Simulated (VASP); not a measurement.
# A VASP study of Gd (r2SCAN + U): structure first, properties next, part 3 of 10

Aim: relax Gd, then compute properties on the relaxed cell. Left out of this account: at least 1 further run (phonons: it ended without a result to show). This is not the structure that Gd takes at ambient conditions. The start is a computed cell from the Materials Project.

VASP 6.6.1, plane waves and PAW; the level of theory is named at each step.

Still holding for the runs below: The k-mesh is coarse for a metal.

So far, moment of the cell, from the last line of the log (μB): step 2 (magnetic start: ferromagnetic) 8.21.

The starting crystal is not the ambient structure of Gd (hexagonal, No. 194); it is a model or a phase of other conditions.

### Step 4. Magnetic start: antiferromagnetic, q = (1/2, 1/2, 0)

Level of this step: r2SCAN, DFT+U (Gd f 5 eV), spin-polarised from an antiferromagnetic start; plane waves and PAW (Gd) (VASP).

Next, a pattern with opposite moments, which needs a doubled cell; q is given in the reciprocal vectors of the primitive cell.

File INCAR:

```
SYSTEM = Gd
PREC = Accurate
ENCUT = 450
EDIFF = 1E-06
NELM = 150
ISMEAR = 1
SIGMA = 0.2
LREAL = .FALSE.
ALGO = Normal
METAGGA = R2SCAN
LASPH = .TRUE.
NBANDS = 25
ISPIN = 2
MAGMOM = 7 -7
LDAU = .TRUE.
LDAUTYPE = 2
LDAUL = 3
LDAUU = 5
LDAUJ = 0
LDAUPRINT = 1
LMAXMIX = 6
AMIX = 0.2
BMIX = 1E-04
AMIX_MAG = 0.8
BMIX_MAG = 1E-04
LORBIT = 11
LWAVE = .FALSE.
LCHARG = .FALSE.
KPAR = 4
ISIF = 2
```

File POSCAR:

```
Gd
1.0
    0.0000000000      5.1716381710      5.1716381710
    2.5858190855      2.5858190855      5.1716381710
    2.5858190855      2.5858190855      0.0000000000
Gd
2
Direct
    0.0000000000      0.0000000000      0.0000000000
    0.5000000000      0.0000000000      0.0000000000
```

File KPOINTS:

```
Automatic mesh
0
Gamma
8 8 8
0 0 0
```

The projector-augmented-wave data sets are Gd (PBE family, release 64).

The run is started by

```console
$ mpirun -np 4 vasp_std
```

The program printed:

```text
[... set-up lines as in an earlier step ...]
 entering main loop
       N       E                     dE             d eps       ncg     rms          rms(c)
DAV:   1     0.216300180501E+03    0.21630E+03   -0.11530E+04  9980   0.624E+03
DAV:   2    -0.206031643448E+02   -0.23690E+03   -0.22666E+03 10886   0.515E+02
DAV:   3    -0.721009756940E+02   -0.51498E+02   -0.50281E+02 13850   0.293E+02
DAV:   4    -0.800446743383E+02   -0.79437E+01   -0.78435E+01 14459   0.884E+01
DAV:   5    -0.819210503333E+02   -0.18764E+01   -0.18706E+01 14553   0.360E+01    0.665E+01
DAV:   6    -0.795241311449E+02    0.23969E+01   -0.27634E+01 11138   0.192E+02    0.398E+01
DAV:   7    -0.812253029301E+02   -0.17012E+01   -0.58326E+00 14014   0.288E+01    0.513E+01
DAV:   8    -0.814021987524E+02   -0.17690E+00   -0.81742E-01 12723   0.742E+00    0.527E+01
DAV:   9    -0.814534447618E+02   -0.51246E-01   -0.26055E-01 13724   0.553E+00    0.341E+01
DAV:  10    -0.814494738101E+02    0.39710E-02   -0.76922E-02 13888   0.264E+00    0.226E+01
DAV:  11    -0.814511145808E+02   -0.16408E-02   -0.70222E-02 12305   0.304E+00    0.612E+00
DAV:  12    -0.814558717683E+02   -0.47572E-02   -0.18631E-02 13986   0.159E+00    0.786E+00
DAV:  13    -0.814561813206E+02   -0.30955E-03   -0.43051E-03 12075   0.601E-01    0.629E+00
DAV:  14    -0.814563099062E+02   -0.12859E-03   -0.18805E-03 13767   0.493E-01    0.280E+00
DAV:  15    -0.814563650353E+02   -0.55129E-04   -0.57194E-04 12671   0.262E-01    0.634E-01
DAV:  16    -0.814563836000E+02   -0.18565E-04   -0.27276E-04 13508   0.188E-01    0.328E-01
DAV:  17    -0.814563943380E+02   -0.10738E-04   -0.10167E-04 12264   0.902E-02    0.633E-02
DAV:  18    -0.814563992212E+02   -0.48832E-05   -0.40268E-05 12904   0.660E-02    0.101E-01
DAV:  19    -0.814564020876E+02   -0.28664E-05   -0.13634E-05 10384   0.297E-02    0.161E-01
DAV:  20    -0.814564024916E+02   -0.40405E-06   -0.55310E-06  8952   0.263E-02
   1 F= -.81456402E+02 E0= -.81458095E+02  d E =0.507764E-02  mag=     0.0000
```

It took 16 min on 4 MPI ranks of AMD EPYC 7R43, shared host; peak memory 1.6 GiB; 62 min of CPU time.

From OUTCAR (step 4):

```text
  LATTYP: Found a simple tetragonal cell.
 ALAT       =     3.6569004206
 C/A-ratio  =     1.4142135624

 Subroutine GETGRP returns: Found 16 space group operations
 (whereof 16 operations were pure point group operations)

The static configuration has the point symmetry D_4h.

 Found     75 irreducible k-points:

   k-points           NKPTS =     75   k-points in BZ     NKDIM =     75   number of bands    NBANDS=     25

   dimension x,y,z NGX =    54 NGY =   48 NGZ =   28
   dimension x,y,z NGXF=   108 NGYF=   96 NGZF=   56

   ENCUT  =  450.0 eV  33.07 Ry    5.75 a.u.  12.65 10.96  6.33*2*pi/ulx,y,z

   NELECT =      36.0000    total number of electrons

atom =   1  type =  1  l = 3

 onsite density matrix

spin component  1

  0.9903  0.0000  0.0002  0.0000  0.0000  0.0000 -0.0000
  0.0000  0.9899 -0.0000 -0.0000  0.0000 -0.0000  0.0000
  0.0002 -0.0000  0.9903 -0.0000 -0.0000  0.0000 -0.0000
  0.0000 -0.0000 -0.0000  0.9904 -0.0000  0.0000  0.0000
  0.0000  0.0000 -0.0000 -0.0000  0.9903  0.0000 -0.0002
  0.0000 -0.0000  0.0000  0.0000  0.0000  0.9903 -0.0000
 -0.0000  0.0000 -0.0000  0.0000 -0.0002 -0.0000  0.9903

spin component  2

  0.0006 -0.0000  0.0004  0.0000 -0.0000 -0.0000 -0.0000
 -0.0000  0.0023  0.0000  0.0000 -0.0000  0.0000  0.0000
  0.0004  0.0000  0.0007  0.0000  0.0000 -0.0000  0.0000
  0.0000  0.0000  0.0000  0.0010 -0.0000  0.0000  0.0000
 -0.0000 -0.0000  0.0000 -0.0000  0.0007 -0.0000 -0.0004
 -0.0000  0.0000 -0.0000  0.0000 -0.0000  0.0004  0.0000
 -0.0000  0.0000  0.0000  0.0000 -0.0004  0.0000  0.0006

 occupancies and eigenvectors

  o =  0.0003  v =  0.0000  0.0000  0.0000  0.0000  0.0000  0.0000  0.0000  0.7489  0.0000 -0.6626  0.0000  0.0006  0.0000  0.0006      0.0000  0.0000  0.0000  0.0000  0.0000  0.0000  0.0000  0.0000  0.0000  0.0000  0.0000  0.0000  0.0000  0.0000
  o =  0.0003  v =  0.0000  0.0000  0.0000  0.0000  0.0000  0.0000  0.0000  0.0006 -0.0000 -0.0006  0.0000 -0.6626  0.0000 -0.7489      0.0000  0.0000  0.0000  0.0000  0.0000  0.0000  0.0000  0.0000  0.0000  0.0000  0.0000  0.0000  0.0000  0.0000
  o =  0.0004  v =  0.0000  0.0000  0.0000  0.0000  0.0000  0.0000  0.0000 -0.0000 -0.0000  0.0000 -0.0000  0.0000  1.0000  0.0000      0.0000  0.0000  0.0000  0.0000  0.0000  0.0000  0.0000  0.0000  0.0000  0.0000  0.0000  0.0000  0.0000  0.0000
  o =  0.0010  v =  0.0000  0.0000  0.0000  0.0000  0.0000  0.0000  0.0000  0.0000  0.0000  0.0000 -1.0000 -0.0000 -0.0000  0.0000      0.0000  0.0000  0.0000  0.0000  0.0000  0.0000  0.0000  0.0000  0.0000  0.0000  0.0000  0.0000  0.0000  0.0000
  o =  0.0010  v =  0.0000  0.0000  0.0000  0.0000  0.0000  0.0000  0.0000 -0.6626  0.0000 -0.7489 -0.0000  0.0002  0.0000 -0.0001      0.0000  0.0000  0.0000  0.0000  0.0000  0.0000  0.0000  0.0000  0.0000  0.0000  0.0000  0.0000  0.0000  0.0000
  o =  0.0010  v =  0.0000  0.0000  0.0000  0.0000  0.0000  0.0000  0.0000 -0.0001 -0.0000 -0.0002  0.0000 -0.7489  0.0000  0.6626      0.0000  0.0000  0.0000  0.0000  0.0000  0.0000  0.0000  0.0000  0.0000  0.0000  0.0000  0.0000  0.0000  0.0000
  o =  0.0023  v =  0.0000  0.0000  0.0000  0.0000  0.0000  0.0000  0.0000  0.0000 -1.0000 -0.0000 -0.0000  0.0000 -0.0000 -0.0000      0.0000  0.0000  0.0000  0.0000  0.0000  0.0000  0.0000  0.0000  0.0000  0.0000  0.0000  0.0000  0.0000  0.0000
  o =  0.9899  v = -0.0000  1.0000  0.0000  0.0000 -0.0000 -0.0000  0.0000  0.0000  0.0000  0.0000  0.0000  0.0000  0.0000  0.0000      0.0000  0.0000  0.0000  0.0000  0.0000  0.0000  0.0000  0.0000  0.0000  0.0000  0.0000  0.0000  0.0000  0.0000
  o =  0.9901  v =  0.7288  0.0000 -0.6847 -0.0000 -0.0048  0.0000 -0.0051  0.0000  0.0000  0.0000  0.0000  0.0000  0.0000  0.0000      0.0000  0.0000  0.0000  0.0000  0.0000  0.0000  0.0000  0.0000  0.0000  0.0000  0.0000  0.0000  0.0000  0.0000
  o =  0.9901  v =  0.0051  0.0000 -0.0048  0.0000  0.6847 -0.0000  0.7288  0.0000  0.0000  0.0000  0.0000  0.0000  0.0000  0.0000      0.0000  0.0000  0.0000  0.0000  0.0000  0.0000  0.0000  0.0000  0.0000  0.0000  0.0000  0.0000  0.0000  0.0000
  o =  0.9903  v = -0.0000  0.0000 -0.0000 -0.0000 -0.0000  1.0000  0.0000  0.0000  0.0000  0.0000  0.0000  0.0000  0.0000  0.0000      0.0000  0.0000  0.0000  0.0000  0.0000  0.0000  0.0000  0.0000  0.0000  0.0000  0.0000  0.0000  0.0000  0.0000
  o =  0.9904  v = -0.0000  0.0000  0.0000 -1.0000 -0.0000 -0.0000  0.0000  0.0000  0.0000  0.0000  0.0000  0.0000  0.0000  0.0000      0.0000  0.0000  0.0000  0.0000  0.0000  0.0000  0.0000  0.0000  0.0000  0.0000  0.0000  0.0000  0.0000  0.0000
  o =  0.9905  v = -0.0001  0.0000 -0.0001 -0.0000  0.7289  0.0000 -0.6847  0.0000  0.0000  0.0000  0.0000  0.0000  0.0000  0.0000      0.0000  0.0000  0.0000  0.0000  0.0000  0.0000  0.0000  0.0000  0.0000  0.0000  0.0000  0.0000  0.0000  0.0000
  o =  0.9905  v = -0.6847  0.0000 -0.7289  0.0000 -0.0001 -0.0000  0.0001  0.0000  0.0000  0.0000  0.0000  0.0000  0.0000  0.0000      0.0000  0.0000  0.0000  0.0000  0.0000  0.0000  0.0000  0.0000  0.0000  0.0000  0.0000  0.0000  0.0000  0.0000

atom =   2  type =  1  l = 3

 onsite density matrix

spin component  1

  0.0006 -0.0000  0.0004 -0.0000  0.0000 -0.0000  0.0000
 -0.0000  0.0023 -0.0000  0.0000  0.0000  0.0000  0.0000
  0.0004 -0.0000  0.0007 -0.0000  0.0000 -0.0000 -0.0000
 -0.0000  0.0000 -0.0000  0.0010  0.0000  0.0000 -0.0000
[...]
o =  0.0010  v = -0.6626 -0.0000 -0.7489  0.0000 -0.0012  0.0000  0.0011  0.0000  0.0000  0.0000  0.0000  0.0000  0.0000  0.0000      0.0000  0.0000  0.0000  0.0000  0.0000  0.0000  0.0000  0.0000  0.0000  0.0000  0.0000  0.0000  0.0000  0.0000
  o =  0.0010  v = -0.0011 -0.0000 -0.0012  0.0000  0.7489 -0.0000 -0.6626  0.0000  0.0000  0.0000  0.0000  0.0000  0.0000  0.0000      0.0000  0.0000  0.0000  0.0000  0.0000  0.0000  0.0000  0.0000  0.0000  0.0000  0.0000  0.0000  0.0000  0.0000
  o =  0.0023  v =  0.0000 -1.0000  0.0000 -0.0000 -0.0000  0.0000 -0.0000  0.0000  0.0000  0.0000  0.0000  0.0000  0.0000  0.0000      0.0000  0.0000  0.0000  0.0000  0.0000  0.0000  0.0000  0.0000  0.0000  0.0000  0.0000  0.0000  0.0000  0.0000
  o =  0.9899  v =  0.0000  0.0000  0.0000  0.0000  0.0000  0.0000  0.0000 -0.0000  1.0000  0.0000  0.0000 -0.0000 -0.0000 -0.0000      0.0000  0.0000  0.0000  0.0000  0.0000  0.0000  0.0000  0.0000  0.0000  0.0000  0.0000  0.0000  0.0000  0.0000
  o =  0.9901  v =  0.0000  0.0000  0.0000  0.0000  0.0000  0.0000  0.0000  0.7289  0.0000 -0.6847  0.0000  0.0013  0.0000  0.0013      0.0000  0.0000  0.0000  0.0000  0.0000  0.0000  0.0000  0.0000  0.0000  0.0000  0.0000  0.0000  0.0000  0.0000
  o =  0.9901  v =  0.0000  0.0000  0.0000  0.0000  0.0000  0.0000  0.0000  0.0013 -0.0000 -0.0013 -0.0000 -0.6847  0.0000 -0.7289      0.0000  0.0000  0.0000  0.0000  0.0000  0.0000  0.0000  0.0000  0.0000  0.0000  0.0000  0.0000  0.0000  0.0000
  o =  0.9903  v =  0.0000  0.0000  0.0000  0.0000  0.0000  0.0000  0.0000 -0.0000  0.0000 -0.0000 -0.0000 -0.0000  1.0000  0.0000      0.0000  0.0000  0.0000  0.0000  0.0000  0.0000  0.0000  0.0000  0.0000  0.0000  0.0000  0.0000  0.0000  0.0000
  o =  0.9904  v =  0.0000  0.0000  0.0000  0.0000  0.0000  0.0000  0.0000 -0.0000 -0.0000 -0.0000  1.0000 -0.0000  0.0000  0.0000      0.0000  0.0000  0.0000  0.0000  0.0000  0.0000  0.0000  0.0000  0.0000  0.0000  0.0000  0.0000  0.0000  0.0000
  o =  0.9905  v =  0.0000  0.0000  0.0000  0.0000  0.0000  0.0000  0.0000 -0.6846  0.0000 -0.7288  0.0000  0.0077  0.0000 -0.0073      0.0000  0.0000  0.0000  0.0000  0.0000  0.0000  0.0000  0.0000  0.0000  0.0000  0.0000  0.0000  0.0000  0.0000
  o =  0.9905  v =  0.0000  0.0000  0.0000  0.0000  0.0000  0.0000  0.0000 -0.0073  0.0000 -0.0077 -0.0000 -0.7288 -0.0000  0.6846      0.0000  0.0000  0.0000  0.0000  0.0000  0.0000  0.0000  0.0000  0.0000  0.0000  0.0000  0.0000  0.0000  0.0000

 E-fermi :   2.7676

 spin component 1
 k-point     1 :       0.0000    0.0000    0.0000
  band No.  band energies     occupation
    ...
     14      -5.2474      1.00000
     15      -5.2474      1.00000
     16      -2.1135      1.00000
     17       0.9294      1.00000
     18       1.6508      1.00000
     19       4.7559     -0.00000
     20       4.7559     -0.00000
     21       5.0855     -0.00000
     22       5.3231     -0.00000
     23       6.5857     -0.00000
    ...

 k-point     2 :       0.1250    0.0000    0.0000
  band No.  band energies     occupation
    ...
     14      -5.2521      1.00000
     15      -5.2456      1.00000
     16      -1.8299      1.00000
     17       1.1581      1.00000
     18       1.8276      1.00000
     19       4.3632     -0.00000
     20       4.8684     -0.00000
     21       4.9807     -0.00000
     22       5.2120     -0.00000
     23       6.4412     -0.00000
    ...

 k-point     3 :       0.2500    0.0000    0.0000
  band No.  band energies     occupation
    ...
     14      -5.2561      1.00000
     15      -5.2386      1.00000
     16      -1.0510      1.00000
     17       1.7107      1.00000
     18       2.2154      1.00033
     19       3.6592     -0.00000
     20       4.3091     -0.00000
     21       5.1813     -0.00000
     22       5.2230     -0.00000
     23       5.7999     -0.00000
    ...

 k-point     4 :       0.3750    0.0000    0.0000
  band No.  band energies     occupation
    ...
     14      -5.2557      1.00000
     15      -5.2286      1.00000
     16       0.0405      1.00000
     17       2.0705      1.00000
     18       2.5192      1.03541
     19       3.1212     -0.01568
     20       3.7722     -0.00000
     21       4.6496     -0.00000
     22       5.2793     -0.00000
     23       5.5901     -0.00000
    ...

  Total       -0.7194743     -0.7194743     -0.4455668      0.0000000      0.0000000      0.0000000
  in kB      -16.6675390    -16.6675390    -10.3221235      0.0000000      0.0000000      0.0000000
  external PRESSURE =     -14.5524005 kB  Pullay stress =       0.0000000 kB

  energy-cutoff  :      450.00
  volume of cell :       69.16
      direct lattice vectors                 reciprocal lattice vectors
     0.000000000  5.171638171  5.171638171    -0.193362329  0.193362329  0.000000000
     2.585819085  2.585819085  5.171638171     0.193362329 -0.193362329  0.193362329
     2.585819085  2.585819085  0.000000000     0.193362329  0.193362329 -0.193362329

 POSITION                                       TOTAL-FORCE (eV/Angst)
 -----------------------------------------------------------------------------------
      0.00000      0.00000      0.00000        -0.000000      0.000000      0.000000
      0.00000      2.58582      2.58582         0.000000     -0.000000      0.000000
 -----------------------------------------------------------------------------------
    total drift:                                0.000000      0.000000     -0.000000

  FREE ENERGIE OF THE ION-ELECTRON SYSTEM (eV)
  ---------------------------------------------------
  free  energy   TOTEN  =       -81.4564024916 eV

  energy  without entropy=      -81.4614801332  energy(sigma->0) =      -81.45809504

 total charge
# of ion       s       p       d       f       tot
--------------------------------------------------
    1        2.077   5.593   0.588   6.933  15.191
    2        2.077   5.593   0.588   6.933  15.191
--------------------------------------------------
tot          4.155  11.186   1.175  13.866  30.382

 magnetization (x)
# of ion       s       p       d       f       tot
--------------------------------------------------
    1        0.009  -0.128   0.225   6.920   7.027
    2       -0.009   0.128  -0.225  -6.920  -7.027
--------------------------------------------------
tot          0.000   0.000   0.000   0.000   0.000

[... 7 further parts left out ...]
```

Numbers from this step:

```
SCF cycles              : 20
irreducible k-points    : 75
symmetry operations     : 16
free energy (TOTEN)     : -81.4564 eV
energy at zero smearing : -81.4581 eV
Fermi energy            : 2.768 eV
pressure                : -1.455 GPa
```

Spin moment in the PAW sphere by atom:

```
atom  spin moment in the PAW sphere (μB)
 Gd1                                7.03
 Gd2                               -7.03
```

The energy lies +94.2 meV an atom from the first pattern. The run ends antiferromagnetic with a largest moment of 7.03 μB, and the mesh shows no gap.

### Step 5. The orders side by side

This step: collinear orders at r2SCAN, DFT+U (Gd f 5 eV); plane waves and PAW (VASP 6.6.1).

This step runs nothing: it gathers the runs above.

Patterns, by row:

| start | atoms | energy less that of the first (meV/atom) | largest site moment (μB) | end state |
| --- | --- | --- | --- | --- |
| ferromagnetic | 1 | 0 | 7.18 | ferromagnetic |
| antiferromagnetic, q = (0, 0, 1/2) | 2 | 76.6 | 7.08 | antiferromagnetic |
| antiferromagnetic, q = (1/2, 1/2, 0) | 2 | 94.2 | 7.03 | antiferromagnetic |

The session goes on in the lowest magnetic state found: ferromagnetic. So wide a spread can hold unlike occupations of d or f shells as well as the order. The patterns fill cells of other size, so they are sampled unlike, which blurs small differences between them. The next one lies 76.6 meV an atom higher.

### Step 6. First try

This step: r2SCAN, DFT+U (Gd f 5 eV), spin-polarised from a ferromagnetic start (one magnetic atom a cell); plane waves and PAW (Gd) (VASP 6.6.1).

System of this step: Gd. The structure is cubic, space group Fm-3m (No. 225). Conventional cell: a = 5.172 Å, b = 5.172 Å, c = 5.172 Å, α = 90.00°, β = 90.00°, γ = 90.00°. Nearest to Gd lie 12 Gd at 3.66 Å.

This run is made with a changed input; what comes of it follows.

Changes to INCAR since step 4:

```diff
@@ -4,3 +4,3 @@
 EDIFF = 1E-06
-NELM = 150
+NELM = 55
 ISMEAR = 1
@@ -11,5 +11,5 @@
 LASPH = .TRUE.
-NBANDS = 25
+NBANDS = 20
 ISPIN = 2
-MAGMOM = 7 -7
+MAGMOM = 7.18
 LDAU = .TRUE.
@@ -29,2 +29,6 @@
 KPAR = 4
-ISIF = 2
+IBRION = 2
+NSW = 30
+ISIF = 3
+EDIFFG = -0.01
+NELECT = 22
```

File POSCAR:

```
Gd
1.0
    0.0000000000      2.5858190855      2.5858190855
    2.5858190855      0.0000000000      2.5858190855
    2.5858190855      2.5858190855      0.0000000000
Gd
1
Direct
    0.0000000000      0.0000000000      0.0000000000
```

KPOINTS is that of step 4.

The run is started by

```console
$ mpirun -np 4 vasp_std
```

The program printed:

```text
[banner, memory and clock lines left out]
running    4 mpi-ranks, on    1 nodes
[...]
[... a notice as in an earlier step ...]

 LDA part: xc-table for (None), standard interpolation
 POSCAR, INCAR and KPOINTS ok, starting setup
[...]
entering main loop
       N       E                     dE             d eps       ncg     rms          rms(c)
DAV:   1     0.107645861997E+03    0.10765E+03   -0.77679E+03  3088   0.542E+03
DAV:   2    -0.668837029351E+01   -0.11433E+03   -0.10108E+03  3080   0.445E+02
DAV:   3    -0.235348860191E+02   -0.16847E+02   -0.16083E+02  3648   0.116E+02
DAV:   4    -0.258305802458E+02   -0.22957E+01   -0.22726E+01  4512   0.324E+01
DAV:   5    -0.259556974906E+02   -0.12512E+00   -0.12498E+00  3644   0.885E+00BRMIX: very serious problems
 the old and the new charge density differ
 old charge density:    18.00000 new   22.00000
BRMIX: very serious problems
 the old and the new charge density differ
 old charge density:    18.00000 new   22.00000
BRMIX: very serious problems
 the old and the new charge density differ
 old charge density:    18.00000 new   22.00000
BRMIX: very serious problems
 the old and the new charge density differ
 old charge density:    18.00000 new   22.00000
    0.821E+01
DAV:   6    -0.266721448484E+02   -0.71645E+00   -0.10971E+01  3612   0.990E+01    0.593E+01
DAV:   7    -0.271653756525E+02   -0.49323E+00   -0.10681E+00  4016   0.151E+01    0.459E+01
DAV:   8    -0.271572992793E+02    0.80764E-02   -0.12144E+00  3336   0.265E+01    0.428E+01
DAV:   9    -0.271863860535E+02   -0.29087E-01   -0.18259E-01  4096   0.281E+00    0.291E+01
[...]
DAV:  16    -0.273325602708E+02    0.44436E-05   -0.75217E-06  4088   0.425E-02    0.101E-01
DAV:  17    -0.273325627590E+02   -0.24881E-05   -0.21652E-06  2432   0.262E-02    0.589E-02
DAV:  18    -0.273325634391E+02   -0.68009E-06   -0.26749E-06  2976   0.152E-02
   1 F= -.27332563E+02 E0= -.27332769E+02  d E =-.273326E+02  mag=     7.7486
[...]
N       E                     dE             d eps       ncg     rms          rms(c)
DAV:   1    -0.120205053006E+04   -0.11747E+04   -0.20185E+04  3360   0.339E+02    0.492E+02
DAV:   2    -0.729613634324E+03    0.47244E+03   -0.86783E+02  2924   0.170E+02    0.365E+02
DAV:   3    -0.632991612033E+02    0.66631E+03   -0.18774E+02  2424   0.852E+01    0.313E+02
DAV:   4    -0.225615520720E+04   -0.21929E+04   -0.23416E+04  2352   0.435E+02    0.610E+02
[...]
DAV:  26     0.894518696239E+01    0.12762E+01   -0.61926E+00  2608   0.479E+00    0.145E+02
DAV:  27     0.248363169418E+01   -0.64616E+01   -0.41015E+01  3232   0.874E+00    0.259E+02
DAV:  28     0.805821217980E+01    0.55746E+01   -0.17719E+01  2704   0.111E+01    0.205E+02
 hard stop encountered!  aborting job ...
|                                                                             |
|           W    W    AA    RRRRR   N    N  II  N    N   GGGG   !!!           |
|           W    W   A  A   R    R  NN   N  II  NN   N  G    G  !!!           |
|           W    W  A    A  R    R  N N  N  II  N N  N  G       !!!           |
|           W WW W  AAAAAA  RRRRR   N  N N  II  N  N N  G  GGG   !            |
|           WW  WW  A    A  R   R   N   NN  II  N   NN  G    G                |
|           W    W  A    A  R    R  N    N  II  N    N   GGGG   !!!           |
|                                                                             |
|     The electronic self-consistency was not achieved in the given           |
|     number of steps (NELM). The forces and other quantities evaluated       |
|     might not be reliable so examine the results carefully. If you find     |
|     spurious results, we suggest increasing NELM, if you were close to      |
|     convergence or switching to a different ALGO or adjusting the           |
|     density mixing parameters otherwise.                                    |
|                                                                             |

 soft stop encountered!  aborting job ...
   2 F= 0.80582122E+01 E0= 0.80631325E+01  d E =-.147610E-01  mag=     0.0226
 deleting file STOPCAR
```

The job ended after 4.2 min (4 MPI ranks; peak memory 0.65 GiB).

The run was stopped at its time limit, by a STOPCAR file.

By then 1 ionic step had been finished.

The fault in the input: wrong number of electrons (NELECT = 22.0). Leave NELECT out for a neutral cell.

(Part 3 of 10 ends here.)

[Lines on the potential files, build, host, timing and source positions are cut from VASP's logs without a mark.]

[Logs are printed without paths, hosts, clocks, repeated set-up lines and the standing remarks that a program may print on its own settings, such as how far it seeks lower states.]

[Hosts, paths, dates, database ids (printed as entryN), source tags and the programs' standing remarks are cut or masked in the printed files.]

[A measured line is paired with the nearest computed mode of its activity, which favours agreement.]

[In band tables of VASP the shares of atoms and orbitals are scaled to a sum of 1 inside the atoms' spheres.]
